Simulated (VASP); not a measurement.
# CoOs (P-6m2) in VASP: further runs

Runs on CoOs. Level: PBEsol. Tasks: single point.

Everything below comes from runs of VASP 6.6.1. Logs are shortened: lines on timing, memory, paths and dates and some standing lists are left out, and cuts for length are marked.

### 1 The cell of the first run

The structure is hexagonal, space group P-6m2 (No. 187). Conventional cell: a = 2.326 Å, b = 2.326 Å, c = 3.584 Å, α = 90.00°, β = 90.00°, γ = 120.00°. Co (site symmetry -6m2) has 6 Os at 2.24 Å and 6 Co at 2.33 Å within 3.0 Å. Within 3.0 Å of Os (site symmetry -6m2) lie 6 Co at 2.24 Å and 6 Os at 2.33 Å.

### 2 Single point, PBEsol, collinear spin, ferromagnetic start (8.39 Å³/atom)

INCAR reads:

```
PREC = Accurate ; ENCUT = 690
EDIFF = 1E-6 ; ISMEAR = -1
SIGMA = 0.1 ; LREAL = False
LASPH = True ; NELM = 200
ALGO = Normal ; ISIF = 2
LWAVE = False ; LCHARG = False
ISPIN = 2 ; MAGMOM = 2 0
LORBIT = 11 ; LMAXMIX = 4
GGA = PS ; NBANDS = 28
GGA_COMPAT = False
```

KPOINTS reads:

```
Automatic mesh
0
Gamma
  14 14 8
```

POSCAR reads:

```
CoOs
1.0
    2.3257680239      0.0000000000      0.0000000000
   -1.1628840119      2.0141741920      0.0000000000
    0.0000000000      0.0000000000      3.5841164506
Co Os
1 1
Direct
    0.6666666667      0.3333333333      0.5000000000
    0.3333333333      0.6666666667      0.0000000000
```

Potentials or basis: VASP PAW PBE potentials, release 64 (Co_sv, Os_sv_GW).

Run with:

```bash
$ cat potpaw_PBE.64/Co_sv/POTCAR potpaw_PBE.64/Os_sv_GW/POTCAR > POTCAR
$ mpirun -np 1 vasp_std > vasp.out
```

OUTCAR:

```text
PREC = Accurate
   ENCUT = 690
   EDIFF = 1E-6
   ISMEAR = -1
   LREAL = False
   LASPH = True
   NELM = 200
   ISIF = 2
   ISPIN = 2
   LORBIT = 11
   GGA = PS

 ion  position               nearest neighbor table
   1  0.667  0.333  0.500-   2 2.24   2 2.24   2 2.24   2 2.24   2 2.24   2 2.24
   2  0.333  0.667  0.000-   1 2.24   1 2.24   1 2.24   1 2.24   1 2.24   1 2.24

  LATTYP: Found a hexagonal cell.
 ALAT       =     2.3257680239
 C/A-ratio  =     1.5410464044

  Lattice vectors:

 A1 = (   2.3257680239,   0.0000000000,   0.0000000000)
 A2 = (  -1.1628840119,   2.0141741920,   0.0000000000)
 A3 = (   0.0000000000,   0.0000000000,   3.5841164506)

Analysis of symmetry for initial positions (statically):
=====================================================================
 Subroutine PRICEL returns:
 Original cell was already a primitive cell.

 Routine SETGRP: Setting up the symmetry group for a
 hexagonal supercell.

 Subroutine GETGRP returns: Found 12 space group operations
 (whereof 12 operations were pure point group operations)
 out of a pool of 24 trial point group operations.

The static configuration has the point symmetry D_3h.

Analysis of symmetry for dynamics (positions and initial velocities):
=====================================================================
 Subroutine PRICEL returns:
 Original cell was already a primitive cell.

 Routine SETGRP: Setting up the symmetry group for a
 hexagonal supercell.

 Subroutine GETGRP returns: Found 12 space group operations
 (whereof 12 operations were pure point group operations)
 out of a pool of 24 trial point group operations.

The dynamic configuration has the point symmetry D_3h.

Analysis of structural, dynamic, and magnetic symmetry:
=====================================================================
 Subroutine PRICEL returns:
 Original cell was already a primitive cell.

 Routine SETGRP: Setting up the symmetry group for a
 hexagonal supercell.

 Subroutine GETGRP returns: Found 12 space group operations
 (whereof 12 operations were pure point group operations)
 out of a pool of 24 trial point group operations.

The overall configuration has the point symmetry D_3h.

 Subroutine INISYM returns: Found 12 space group operations
 (whereof 12 operations are pure point group operations),
 and found     1 'primitive' translations

[... 115 lines left out ...]
  volume/ion in A,a.u.               =       8.39        56.65
  Fermi-wavevector in a.u.,A,eV,Ry     =   2.050679  3.875221 57.216354  4.205283
  Thomas-Fermi vector in A             =   3.053534
   LORBIT       =     11    0 simple, 1 ext, 2 COOP (PROOUT), +10 PAW based schemes
   GGA     = PS    functional components
   LHFCALC =     F    Hartree Fock is set to
   AEXX    =    0.0000 exact exchange contribution
   IVDW    =     0    specifies the selected vdW correction
   LEPSILON=     F    determine dielectric tensor
   LRPA    =     F    only Hartree local field effects (RPA)
 spin polarized calculation
  energy-cutoff  :      690.00
  volume of cell :       16.79
 maximum number of plane-waves:       709
 NGX is ok and might be reduce to    20
   NGX =  9   NGY =  9   NGZ = 15

 number of electron      33.0000002 magnetization      -0.0056285

 number of electron      33.0000002 magnetization       0.0004904

 Free energy of the ion-electron system (eV)
  ---------------------------------------------------
  ext. energy  EPLUGINS =         0.00000000
  ---------------------------------------------------
  free energy    TOTEN  =       -15.83788679 eV

  energy without entropy =      -15.78586347  energy(sigma->0) =      -15.81187513

 E-fermi :  21.2917     XC(G=0): -17.0936

 val. band max:       21.2897874217   @ k =   0.5000  -0.0000   0.5000
 cond. band min:      21.2941793105   @ k =   0.2857   0.2857   0.1250
 fundamental gap:      0.0043918887
 Fermi energy:        21.2917157866

 spin component 1

 k-point     1 :       0.0000    0.0000    0.0000
  band No.  band energies     occupation
      1     -74.4625      1.00000
      2     -66.2643      1.00000
      3     -38.3479      1.00000
      4     -37.5183      1.00000
      5     -37.5183      1.00000
      6     -25.8500      1.00000
[... 733 lines left out ...]
     27      45.7003      0.00000
     28      54.9060      0.00000

 [... further k-points ...]

 spin component 2

 k-point     1 :       0.0000    0.0000    0.0000
  band No.  band energies     occupation
      1     -74.4618      1.00000
      2     -66.2643      1.00000
      3     -38.3472      1.00000
      4     -37.5176      1.00000
      5     -37.5176      1.00000
      6     -25.8500      1.00000
[... 733 lines left out ...]
     27      45.7003      0.00000
     28      54.9425      0.00000

 [... further k-points ...]

------------------------ aborting loop because EDIFF is reached ----------------------------------------

  FORCE on cell =-STRESS in cart. coord.  units (eV):
  Direction    XX          YY          ZZ          XY          YZ          ZX
  --------------------------------------------------------------------------------------
  -------------------------------------------------------------------------------------
  Total       32.5022540     32.5022540     31.2268269      0.0000000      0.0000000      0.0000000
  in kB     3101.5481518   3101.5481518   2979.8397127      0.0000001      0.0000000      0.0000000
  external PRESSURE =    3060.9786721 kB  Pullay stress =       0.0000000 kB

 VOLUME and BASIS-vectors are now :
 -----------------------------------------------------------------------------
  energy-cutoff  :      690.00
  volume of cell :       16.79
      direct lattice vectors                 reciprocal lattice vectors
     2.325768024  0.000000000  0.000000000     0.429965495  0.248240694  0.000000000
    -1.162884012  2.014174192  0.000000000     0.000000000  0.496481389  0.000000000
     0.000000000  0.000000000  3.584116451     0.000000000  0.000000000  0.279008792

 POSITION                                       TOTAL-FORCE (eV/Angst)
 -----------------------------------------------------------------------------------
      1.16288      0.67139      1.79206         0.000000      0.000000      0.000000
     -0.00000      1.34278      0.00000        -0.000000      0.000000      0.000000
 -----------------------------------------------------------------------------------
    total drift:                               -0.000002      0.000001      0.000000

  FREE ENERGIE OF THE ION-ELECTRON SYSTEM (eV)
  ---------------------------------------------------
  free  energy   TOTEN  =       -15.8378867894 eV

  energy  without entropy=      -15.7858634745  energy(sigma->0) =      -15.81187513

 total charge

# of ion       s       p       d       f       tot
--------------------------------------------------
    1        2.341   6.281   7.026   0.000  15.648
    2        4.526   6.228   5.849   0.608  17.211
--------------------------------------------------
tot          6.867  12.509  12.875   0.608  32.859

 magnetization (x)

# of ion       s       p       d       f       tot
--------------------------------------------------
    1       -0.000  -0.000   0.000   0.000   0.000
    2       -0.000  -0.000  -0.000   0.000  -0.000
--------------------------------------------------
tot         -0.000  -0.000   0.000   0.000   0.000
```

stdout:

```text
POSCAR found type information on POSCAR CoOs
 POSCAR found :  2 types and       2 ions
 scaLAPACK will be used
 -----------------------------------------------------------------------------
|                                                                             |
|                                                                             |
|     You enforced a specific xc type in the INCAR file but a different       |
|     I HOPE YOU KNOW WHAT YOU ARE DOING!                                     |
|                                                                             |
 -----------------------------------------------------------------------------

 LDA part: xc-table for (Slater+PW92), standard interpolation
 POSCAR, INCAR and KPOINTS ok, starting setup
 FFT: planning ... GRIDC
 FFT: planning ... GRID_SOFT
 FFT: planning ... GRID
 WAVECAR not read
 entering main loop
```

Wall time 80 s (1 thread of Intel Xeon 6975P-C (Granite Rapids), shared host); peak memory 0.26 GiB.

What came out:

* Free energy: -15.8379 eV
* Pressure: 306.1 GPa
* Net moment: 0.00 μB per cell
* Valence electrons inside the program's atomic spheres: Co 15.65; Os 17.21

Stress tensor (GPa, compression positive):
```
310.15   0.00   0.00
  0.00 310.15   0.00
  0.00   0.00 297.98
```

Caveat: the stress differs along the axes, from 298 to 310 GPa; the moments typed at the start vanished in this run; the PAW data sets were made with another functional, which shifts forces and pressure a little; spin-orbit coupling is left out, which moves the levels of the heavy elements.

[end of part 1 of 2]
